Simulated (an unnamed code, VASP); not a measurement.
**InF3 in two plane-wave programs**

Aim: how closely do two programs agree when they are given the same cell, functional and k mesh? The cell is taken from a series of runs on this material, whose earlier steps may have relaxed, scaled, displaced or heated it; both programs get it as it stands.

Calculated with the unnamed code; plane waves, with VASP 6.6.1 beside it; PBE0.

**1. Starting point**

It takes space group R-3c (No. 167, trigonal). The conventional cell has a = 5.204 Å, b = 5.204 Å, c = 14.723 Å, α = 90.00°, β = 90.00°, γ = 120.00°. Nearest to In lie 6 F at 2.08 Å. Nearest to F lie 2 In at 2.08 Å. Farther neighbours and most contacts between anions are not listed.

**2. The unnamed code: single point, PBE0**

The unnamed code runs on its default PAW (the set named soft_2) files.

A single point takes one fixed geometry, so differences don't come from the geometry; what else differs is listed under the comparison.

Contents of input.yaml:

```yaml
crystal:
  lattice:
    - [2.6021411829, 1.5023469124, 4.9075061345]
    - [-2.6021411829, 1.5023469124, 4.9075061345]
    - [0.0, -3.0046938249, 4.9075061345]
  atoms:
    - { symbol: In, position: [0.5, 0.5, 0.5] }
    - { symbol: In, position: [0.0, 0.0, 0.0] }
    - { symbol: F, position: [0.39570922, 0.75, 0.10429078] }
    - { symbol: F, position: [0.75, 0.10429078, 0.39570922] }
    - { symbol: F, position: [0.89570922, 0.60429078, 0.25] }
    - { symbol: F, position: [0.25, 0.89570922, 0.60429078] }
    - { symbol: F, position: [0.60429078, 0.25, 0.89570922] }
    - { symbol: F, position: [0.10429078, 0.39570922, 0.75] }
kpoints:
  mp_grid: { grid: [4, 4, 4] }
  band_path:
    path:
      - [0.0, 0.0, 0.0]
      - [0.5, 0.5, 0.5]
      - [0.77085528, 0.22914472, 0.5]
      - [0.5, -0.22914472, 0.22914472]
      - [0.5, 0.0, 0.0]
      - [0.36457236, -0.36457236, 0.0]
      - [0.63542764, 0.0, 0.36457236]
      - [0.5, 0.0, 0.5]
    npoints: 1
hamiltonian:
  xc: pbe0
scf:
  occupations: { method: fixed }
  n_extra_bands: 6
output:
  eigenvalues: true
```

On the command line:

```bash
> dft run input.yaml --threads 3 --pin off --max-ram 92160MiB --backend cuda --devices 1 --max-vram 13GiB --events-out ev --progress --plain --runs-dir out
```

Numbers of over 12 decimals in the logs are rounded to 6 here.

The log of the run:

```text
scf.n_extra_bands = 6 over 34 filled bands (N_el = 68.0): the run solves 40 bands
GPUs: using 1 of 1 available (devices: 1).
Engine: dft, x86_64-unknown-linux-gnu
Pseudopotentials: kind: paw
Pseudopotential: In, paw, valence charge 13, recommended cutoff 420 eV (normal), In.paw
Pseudopotential: F, paw, valence charge 7, recommended cutoff 420 eV (normal), F.paw
Functional definition: PBE0
  parameter a = 0.25
  parameter kappa = 0.804
  parameter beta = 0.066725
  exchange = (1 - a)*pbe_x(kappa = kappa, mu = beta*pi^2/3) + a*exact_x
  correlation = pbe_c(beta = beta)
davidson cushion auto → on  (no smearing: the cushion is to keep the highest requested band from converging to the state above it; pin scf.eigensolver.cushion to override)
device memory: the entry about to start is reckoned to put 2.3 GiB on a device that reports 39.6 GiB free (of which the cap on the GPU budget leaves the run 13.0 GiB)
GPU FFT provider: cuFFT
GPU libraries: cuBLAS 13.8.2, cuFFT 12.4.0, cuSOLVER 12.3.4
Crystal: 8 atoms, lattice volume = 115.110 Å³
Basis set: ecut = 420 eV, 2249 PW (Γ)
Bands: 40, of which v1, the nominal top of the filled ones, is band 34 counted from 1 (33 counted from 0)
Symmetry: 12 space group operations
Space group: R-3c (ITA 167), of the structure as read, at distance tolerance 4.9e-5 Å
k-points: 13 of 64
Non-local potential: In, projectors of the file, l = 0: 2, l = 1: 2, l = 2: 2, l = 3: 2
Non-local potential: F, projectors of the file, l = 0: 2, l = 1: 2, l = 2: 1
PAW form: soft (Blöchl's): semilocal exchange-correlation on the pseudo side does not see the compensation charge
PAW frozen core: In, regenerated for the run's functional, and the local potential with it (the file was generated under x = pbe(κ = 0.804, μ = 0.219515), c = pbe(β = 0.066725))
PAW frozen core: F, regenerated for the run's functional, and the local potential with it (the file was generated under x = pbe(κ = 0.804, μ = 0.219515), c = pbe(β = 0.066725))
PAW one-centre angular grid: In, 590 points (default); XC on 64 Gauss nodes
PAW one-centre angular grid: F, 110 points (default); XC on 64 Gauss nodes
Initial density: superposition of atomic densities (neutral atoms: chi_scale 0, normalization atom), corrected by the library's trained network
Initial wavefunctions: pseudopotential atomic-orbital guess
GPU buffer pool allocated for 64000 grid points (all kernels)
GPU transforms: local potential and band sums: pruned to the plane-wave sphere, on 40×40×40
Functional: x = pbe(κ = 0.804, μ = 0.219515), c = pbe(β = 0.066725), warm-up for x = 0.75 pbe(κ = 0.804, μ = 0.219515) + 0.25 exact, c = pbe(β = 0.066725)
SCF iter   1: F=—  HF=-16049.085080 eV  |F-HF|=—  |Δ(HF+E_count)|=         —  Δρ=1.26e-3  dr2=8.79e-4  ethr=1.77e-3  ⟨swp⟩=2.0  Hψ=3441  notcnv=0
preconditioner: auto → none  [insulator: Δε(μ)=4.294 eV  Ē_g=17.421 eV  n_scr=26 (ndim 8)  ℏωp=28.5 eV  f_vac=0.174]
SCF iter   2: F=-16049.086500 eV  HF=-16049.086344 eV  |F-HF|=1.56e-4  |Δ(HF+E_count)|=   1.26e-3  Δρ=6.03e-4  dr2=1.53e-4  ethr=1.29e-6  ⟨swp⟩=5.9  Hψ=2127  notcnv=0  defer=4
SCF 1 stopped early in 2 iterations: F = -16049.086500 eV  dr2 = 1.53e-4
  greatest PAW one-centre occupation: 0.992 electrons in one spin orbital (limit 2), on the In atom at site 1 (counted from 0), in its partial waves of l = 2
device memory: the entry about to start is reckoned to put 2.9 GiB on a device that reports 40.1 GiB free (of which the cap on the GPU budget leaves the run 13.0 GiB)
GPU FFT provider: cuFFT
GPU libraries: cuBLAS 13.8.2, cuFFT 12.4.0, cuSOLVER 12.3.4
Initial density: handed on by an earlier stage of this run
Initial wavefunctions: those handed on with the density
GPU buffer pool allocated for 64000 grid points (all kernels)
GPU transforms: local potential and band sums: pruned to the plane-wave sphere, on 40×40×40
Functional: x = 0.75 pbe(κ = 0.804, μ = 0.219515) + 0.25 exact, c = pbe(β = 0.066725)
Exchange kernel: α = 0.2500, full range, Wigner–Seitz truncation, v(0) = 13106.1431 eV·Å³, q-mesh 4×4×4, nearest image of the exchange supercell L = 20.82 Å, pair-density grid 24×24×24, without the augmentation charges, whose exchange is taken in its separable form by FFT convolution over the k-point mesh (sized by the pseudopotential files, 30×32×36 at the most), smooth part of the exact exchange by density-matrix convolution in up to 3.21 GiB of GPU memory as planned if the GPU has room (build and FFT work areas not counted)
Frozen-core exchange: fock
SCF iter   1: F=—  HF=-16055.381779 eV  |F-HF|=—  |Δ(HF+E_count)|=         —  Δρ=9.82e-3  dr2=1.06e-1  ethr=2.26e-6  ⟨swp⟩=8.0  Hψ=2738  notcnv=0
preconditioner: auto → none  [insulator: Δε(μ)=7.241 eV  Ē_g=21.084 eV  n_scr=26 (ndim 8)  ℏωp=28.5 eV  f_vac=0.176]
SCF iter   2: F=—  HF=-16055.352736 eV  |F-HF|=—  |Δ(HF+E_count)|=   2.90e-2  Δρ=5.97e-3  dr2=1.69e-2  ethr=2.26e-6  ⟨swp⟩=4.9  Hψ=2041  notcnv=0
SCF iter   3: F=—  HF=-16055.385425 eV  |F-HF|=—  |Δ(HF+E_count)|=   3.27e-2  Δρ=2.82e-3  dr2=7.51e-3  ethr=2.26e-6  ⟨swp⟩=4.2  Hψ=1861  notcnv=0
SCF iter   4: F=—  HF=-16055.383232 eV  |F-HF|=—  |Δ(HF+E_count)|=   2.19e-3  Δρ=6.63e-4  dr2=5.58e-4  ethr=2.26e-6  ⟨swp⟩=3.1  Hψ=1438  notcnv=0
SCF iter   5: F=—  HF=-16055.384220 eV  |F-HF|=—  |Δ(HF+E_count)|=   9.88e-4  Δρ=5.81e-4  dr2=2.96e-4  ethr=5.01e-7  ⟨swp⟩=3.4  Hψ=1251  notcnv=0  defer=1
iter 6 solved again at ethr=7.92e-10 eV; its pass at ethr=3.92e-7 eV (dr2=5.38e-7 eV) is discarded
SCF iter   6: F=-16055.384131 eV  HF=-16055.384131 eV  |F-HF|=2.17e-7  |Δ(HF+E_count)|=   8.92e-5  Δρ=4.36e-5  dr2=1.94e-6  ethr=7.92e-10  ⟨swp⟩=5.1  Hψ=3274  notcnv=0
SCF 2 stopped early in 6 iterations: F = -16055.384131 eV  dr2 = 1.94e-6
  greatest PAW one-centre occupation: 0.993 electrons in one spin orbital (limit 2), on the In atom at site 0 (counted from 0), in its partial waves of l = 2
hybrid outer 1: dexx = +4.077e-2 eV, tail = 7.92e-5 eV
GPU FFT provider: cuFFT
GPU libraries: cuBLAS 13.8.2, cuFFT 12.4.0, cuSOLVER 12.3.4
GPU buffer pool allocated for 64000 grid points (all kernels)
GPU transforms: local potential and band sums: pruned to the plane-wave sphere, on 40×40×40
Exchange kernel: α = 0.2500, full range, Wigner–Seitz truncation, v(0) = 13106.1431 eV·Å³, q-mesh 4×4×4, nearest image of the exchange supercell L = 20.82 Å, pair-density grid 24×24×24, without the augmentation charges, whose exchange is taken in its separable form by FFT convolution over the k-point mesh (sized by the pseudopotential files, 30×32×36 at the most), smooth part of the exact exchange by density-matrix convolution in up to 3.21 GiB of GPU memory as planned if the GPU has room (build and FFT work areas not counted)
Frozen-core exchange: fock
SCF iter   1: F=—  HF=-16055.384215 eV  |F-HF|=—  |Δ(HF+E_count)|=         —  Δρ=6.29e-5  dr2=4.58e-6  ethr=5.83e-7  ⟨swp⟩=3.2  Hψ=1216  notcnv=0
preconditioner: auto → none  [insulator: Δε(μ)=7.195 eV  Ē_g=21.056 eV  n_scr=26 (ndim 8)  ℏωp=28.5 eV  f_vac=0.191]
iter 2 solved again at ethr=4.73e-10 eV; its pass at ethr=5.05e-9 eV (dr2=3.21e-7 eV) is discarded
SCF iter   2: F=—  HF=-16055.384216 eV  |F-HF|=—  |Δ(HF+E_count)|=   3.83e-7  Δρ=2.15e-5  dr2=4.67e-7  ethr=4.73e-10  ⟨swp⟩=2.2  Hψ=3042  notcnv=0
SCF iter   3: F=-16055.384217 eV  HF=-16055.384217 eV  |F-HF|=4.15e-8  |Δ(HF+E_count)|=   7.71e-7  Δρ=1.09e-5  dr2=6.52e-8  ethr=4.73e-10  ⟨swp⟩=5.1  Hψ=1581  notcnv=0  defer=7
SCF 3 converged in 3 iterations: F = -16055.384217 eV  dr2 = 6.52e-8
hybrid outer 2: dexx = +1.130e-6 eV, tail = 1.75e-7 eV, Δε = 4.09e-3 eV (about 2.47e-4 eV left of the loop's levels)
device memory: the entry about to start is reckoned to put 0.8 GiB on a device that reports 35.7 GiB free (of which the cap on the GPU budget leaves the run 13.0 GiB)
NSCF: frozen V_eff on 8 k-points
hybrid SCF converged: 2 outer / 9 inner (+2 warm-up), last move |dexx| = 1.13e-6 eV, tail = 1.75e-7 eV
Stability not checked: this state was not tested for a lower state beside it, because the functional holds exact exchange (a hybrid, or Hartree-Fock), whose exchange loop this test does not read (fock_operator; see scf.lower_state_search)
Free energy (F): -16055.384217 eV
Frozen-core exchange: fock
Harris-Foulkes:  -16055.384217 eV  (|F-HF|=4.15e-8)
Internal energy: -16055.384217 eV  (E = F + TS)
E sigma→0 (E₀):  -16055.384217 eV
Fermi energy:    -0.400697 eV
--- Per-component energies (eV) ---
  E_band       = -556.383213
  E_kinetic    = 1740.546304
  E_local      = -6306.443676  (includes V_loc(G=0)·N_el)
  E_nonlocal   = 1179.791245
  E_hartree    = 2427.026849
  E_xc         = -694.153071
  E_vxc        = -619.648495  (∫ρ·V_xc dr)
  E_exx        = -253.802861  (= α·E_x^exact, valence–valence)
  E_paw        = -9496.242147  (= ΣΔE_a)
  E_vpaw       = -897.081055  (= ΣTr[D̂ρ^β])
  E_aug_tail   = 0.012404  (compensation charges beyond the density's cutoff)
  E_ewald      = -4652.994155
  E_core_change = 0.874891  (= ΣΔE_core)
  E_smearing   = -0.000000  (= −TS)
  E_closure    = 0.000000  (closes the sum)
  Σ components = -16055.384217   (vs F -16055.384217, Δ=0.00e0)
--- Band table (eV; the first three rows and the last of 13) ---
  k-point 0: bands = [... 30 lower, -0.5936, -0.5936, -0.4077, -0.4077, 6.7938, 12.7388, 13.4169, 14.6283, ... 2 higher]
  k-point 1: bands = [... 30 lower, -0.6402, -0.6380, -0.5910, -0.5574, 7.6859, 11.5528, 13.9779, 14.0621, ... 2 higher]
  k-point 2: bands = [... 30 lower, -0.7822, -0.7822, -0.6285, -0.6285, 9.5749, 9.5749, 14.0262, 14.0262, ... 2 higher]
  k-point 12: bands = [... 30 lower, -0.6060, -0.6060, -0.6060, -0.6060, 9.3474, 9.3474, 14.8109, 14.8109, ... 2 higher]
```

It took 22 s on 1 × NVIDIA H100 80GB HBM3 (shared by up to 6 runs) with 3 threads of AMD EPYC 7R13 (Zen 3), shared host; peak memory 1.4 GiB.

The column dr2 measures how far the density is from self-consistency, as an energy; F and HF (Harris–Foulkes) agree once it is small.

**3. VASP: single point, PBE0**

The same cell, functional and mesh now go to VASP, with its own data sets.

Lines of VASP's logs that name or quote its potential files are left out.

The run reads the wave functions of an earlier VASP run, which isn't shown here.

Contents of INCAR:

```
SYSTEM = InF3
PREC = Accurate
ENCUT = 520
EDIFF = 1E-06
NELM = 100
ISMEAR = 0
SIGMA = 0.01
LREAL = .FALSE.
ALGO = Normal
LHFCALC = .TRUE.
AEXX = 0.25
GGA = PE
LASPH = .TRUE.
NBANDS = 42
PRECFOCK = Fast
LORBIT = 11
LWAVE = .FALSE.
LCHARG = .FALSE.
KPAR = 8
NCORE = 2
ISIF = 2
```

Contents of POSCAR:

```
InF3
1.0
    2.6021411829      1.5023469124      4.9075061345
   -2.6021411829      1.5023469124      4.9075061345
    0.0000000000     -3.0046938249      4.9075061345
In F
2 6
Direct
    0.5000000000      0.5000000000      0.5000000000
    0.0000000000      0.0000000000      0.0000000000
    0.3957092200      0.7500000000      0.1042907800
    0.7500000000      0.1042907800      0.3957092200
    0.8957092200      0.6042907800      0.2500000000
    0.2500000000      0.8957092200      0.6042907800
    0.6042907800      0.2500000000      0.8957092200
    0.1042907800      0.3957092200      0.7500000000
```

Contents of KPOINTS:

```
Automatic mesh
0
Gamma
4 4 4
0 0 0
```

PAW data sets: In_d and F (PBE family, release 64).

On the command line:

```bash
> mpirun -np 16 vasp_std
```

The log of the run:

```text
[banner, memory and clock lines left out]
running   16 mpi-ranks, on    1 nodes
 distrk:  each k-point on    2 cores,    8 groups
 distr:  one band on    2 cores,    1 groups

 POSCAR found type information on POSCAR InF
 POSCAR found :  2 types and       8 ions
 LDA part: xc-table for (Slater+PW92), standard interpolation
 found WAVECAR, reading the header
 POSCAR, INCAR and KPOINTS ok, starting setup
 FFT: planning ... GRIDC
 FFT: planning ... GRID_SOFT
 FFT: planning ... GRID
 reading WAVECAR
 the WAVECAR file was read successfully
 initial charge from wavefunction
 entering main loop
       N       E                     dE             d eps       ncg     rms          rms(c)
DAV:   1    -0.492005762950E+02   -0.49201E+02   -0.10730E+00  1352   0.895E+00    0.306E+00
DAV:   2    -0.492188361357E+02   -0.18260E-01   -0.14094E-01  1472   0.268E+00    0.546E+00
DAV:   3    -0.492119174029E+02    0.69187E-02   -0.25307E-02  1720   0.120E+00    0.425E+00
DAV:   4    -0.492114353806E+02    0.48202E-03   -0.24092E-03  1284   0.378E-01    0.257E+00
DAV:   5    -0.492109532459E+02    0.48213E-03   -0.43217E-04  1606   0.226E-01    0.154E+00
DAV:   6    -0.492108263171E+02    0.12693E-03   -0.14527E-04  1210   0.106E-01    0.936E-01
DAV:   7    -0.492107890911E+02    0.37226E-04   -0.20101E-05  1606   0.475E-02    0.580E-01
DAV:   8    -0.492107780692E+02    0.11022E-04   -0.77371E-06  1514   0.300E-02    0.354E-01
DAV:   9    -0.492107759229E+02    0.21463E-05   -0.28230E-06  1062   0.170E-02    0.214E-01
DAV:  10    -0.492107757876E+02    0.13533E-06   -0.13864E-06   790   0.112E-02
   1 F= -.49210776E+02 E0= -.49210776E+02  d E =-.204610E-41
```

Parts of OUTCAR (step 3):

```text
ion  position               nearest neighbor table
   1  0.500  0.500  0.500-   4 2.08   6 2.08   5 2.08   8 2.08   7 2.08   3 2.08   2 3.88   2 3.88
                             2 3.88   2 3.88   2 3.88   2 3.88
   2  0.000  0.000  0.000-   3 2.08   7 2.08   5 2.08   8 2.08   4 2.08   6 2.08   1 3.88   1 3.88
                             1 3.88   1 3.88   1 3.88   1 3.88
   3  0.396  0.750  0.104-   2 2.08   1 2.08
   4  0.750  0.104  0.396-   1 2.08   2 2.08
   5  0.896  0.604  0.250-   1 2.08   2 2.08
   6  0.250  0.896  0.604-   1 2.08   2 2.08
   7  0.604  0.250  0.896-   2 2.08   1 2.08
   8  0.104  0.396  0.750-   1 2.08   2 2.08

  LATTYP: Found a trigonal (rhomboedric) cell.
 ALAT       =     5.7542854848
 COS(alpha) =     0.5910135697

 Subroutine GETGRP returns: Found 12 space group operations
 (whereof  6 operations were pure point group operations)

The static configuration has the point symmetry S_6 .
 The point group associated with its full space group is D_3d.

 Found     13 irreducible k-points:

   k-points           NKPTS =     13   k-points in BZ     NKDIM =     64   number of bands    NBANDS=     42

   dimension x,y,z NGX =    48 NGY =   48 NGZ =   48
   dimension x,y,z NGXF=    96 NGYF=   96 NGZF=   96

   ENCUT  =  520.0 eV  38.22 Ry    6.18 a.u.  10.70 10.70 10.70*2*pi/ulx,y,z

   NELECT =      68.0000    total number of electrons

 k-points in reciprocal lattice and weights: Automatic mesh
   0.00000000  0.00000000  0.00000000       0.016
   0.25000000  0.00000000  0.00000000       0.094
   0.50000000  0.00000000  0.00000000       0.047
   0.25000000  0.25000000  0.00000000       0.094
   0.50000000  0.25000000  0.00000000       0.188
  -0.25000000  0.25000000  0.00000000       0.094
   0.50000000  0.50000000  0.00000000       0.047
   0.25000000  0.25000000  0.25000000       0.031
   0.50000000  0.25000000  0.25000000       0.094
  -0.25000000  0.25000000  0.25000000       0.094
   0.50000000  0.50000000  0.25000000       0.094
  -0.25000000  0.50000000  0.25000000       0.094
   0.50000000  0.50000000  0.50000000       0.016

  exchange ACFDT corr.  =         0.00000000  see jH, gK, PRB 81, 115126

 average (electrostatic) potential at core
       1 -91.5867       2 -91.5867       3 -69.3391       4 -69.3391       5 -69.3391
       6 -69.3391       7 -69.3391       8 -69.3391

 E-fermi :  -2.8509

 k-point     1 :       0.0000    0.0000    0.0000
  band No.  band energies     occupation
    ...
     30      -3.2494      2.00000
     31      -3.1365      2.00000
     32      -3.1365      2.00000
     33      -2.9517      2.00000
     34      -2.9517      2.00000
     35       4.2189      0.00000
     36      10.1864      0.00000
     37      10.8506      0.00000
     38      12.0660      0.00000
     39      12.0660      0.00000
    ...

 k-point     2 :       0.2500    0.0000    0.0000
  band No.  band energies     occupation
    ...
     30      -3.3490      2.00000
     31      -3.1837      2.00000
     32      -3.1822      2.00000
     33      -3.1351      2.00000
     34      -3.1007      2.00000
     35       5.1138      0.00000
     36       8.9925      0.00000
     37      11.4199      0.00000
     38      11.4984      0.00000
     39      12.2082      0.00000
    ...

 k-point     3 :       0.5000    0.0000    0.0000
  band No.  band energies     occupation
    ...
     30      -3.4787      2.00000
     31      -3.3257      2.00000
     32      -3.3257      2.00000
     33      -3.1718      2.00000
     34      -3.1718      2.00000
     35       7.0080      0.00000
     36       7.0080      0.00000
     37      11.4723      0.00000
     38      11.4723      0.00000
     39      12.4314      0.00000
    ...

  Total        0.4078618      0.4078618      0.4075895     -0.0000000     -0.0000000     -0.0000000
  in kB        5.6768895      5.6768895      5.6730995     -0.0000000     -0.0000000     -0.0000000
  external PRESSURE =       5.6756261 kB  Pullay stress =       0.0000000 kB

  energy-cutoff  :      520.00
  volume of cell :      115.11
      direct lattice vectors                 reciprocal lattice vectors
     2.602141183  1.502346912  4.907506135     0.192149451  0.110937537  0.067923162
    -2.602141183  1.502346912  4.907506135    -0.192149451  0.110937537  0.067923162
     0.000000000 -3.004693825  4.907506135     0.000000000 -0.221875075  0.067923162

 POSITION                                       TOTAL-FORCE (eV/Angst)
 -----------------------------------------------------------------------------------
      0.00000     -0.00000      7.36126         0.000000     -0.000000      0.000000
      0.00000      0.00000      0.00000         0.000000     -0.000000      0.000000
     -0.92191      1.40789      6.13438        -0.046998     -0.081404      0.000000
      1.68023      0.09446      6.13438        -0.046998      0.081404      0.000000
      0.75831      1.50235      8.58814        -0.093997     -0.000000      0.000000
     -1.68023     -0.09446      8.58814         0.046998     -0.081404      0.000000
      0.92191     -1.40789      8.58814         0.046998      0.081404      0.000000
     -0.75831     -1.50235      6.13438         0.093997     -0.000000     -0.000000
 -----------------------------------------------------------------------------------
    total drift:                                0.000002      0.000001      0.000009

  FREE ENERGIE OF THE ION-ELECTRON SYSTEM (eV)
  ---------------------------------------------------
  free  energy   TOTEN  =       -49.2107757876 eV

  energy  without entropy=      -49.2107757876  energy(sigma->0) =      -49.21077579

 total charge
# of ion       s       p       d       tot
------------------------------------------
    1        0.517   0.572  10.116  11.204
    2        0.517   0.572  10.116  11.204
    3        1.744   4.401   0.000   6.144
    4        1.744   4.401   0.000   6.144
    5        1.744   4.401   0.000   6.144
    6        1.744   4.401   0.000   6.144
    7        1.744   4.401   0.000   6.144
    8        1.744   4.401   0.000   6.144
--------------------------------------------------
tot         11.495  27.548  20.231  59.275

[... 3 further parts left out ...]
```

The run ends at a pressure of 0.57 GPa, with forces up to 0.094 eV/Å.

**4. Differences**

Known differences besides the potentials themselves: exact exchange at q = 0 is treated differently, which shows on coarse meshes; VASP keeps PBE cores, the unnamed code makes them for the functional; fixed occupations in the unnamed code, narrow Gaussian smearing in VASP; the cutoff is 420 eV in the unnamed code and 520 eV in VASP; VASP takes a coarser grid for exact exchange (PRECFOCK = Fast). Total energies have different zeros and are not compared.

Both answers:

| quantity | unnamed code | VASP | difference |
| --- | --- | --- | --- |
| gap on the k mesh (eV) | 7.195 | 7.163 | +0.031 |

A gap on the mesh is an upper bound, since the band edges may lie between its points.

**5. What came out**

```
difference in gap on the k mesh (single point, PBE0) : 0.031 eV
```

In words: The difference in gap on the k mesh is 0.031 eV (single point, PBE0), within the 0.08 eV picked in this series as the mark of a large difference. How closely two codes agree says nothing of how well the functional describes the real material.

[Lines on the potential files, build, host, timing and source positions are cut from VASP's logs without a mark.]

[Logs are printed without paths, hosts, clocks, repeated set-up lines and the standing remarks that a program may print on its own settings, such as how far it seeks lower states.]

[Hosts, paths, dates, database ids (printed as entryN), source tags and the programs' standing remarks are cut or masked in the printed files.]

[VASP runs that did not converge can be left out without a line of their own.]
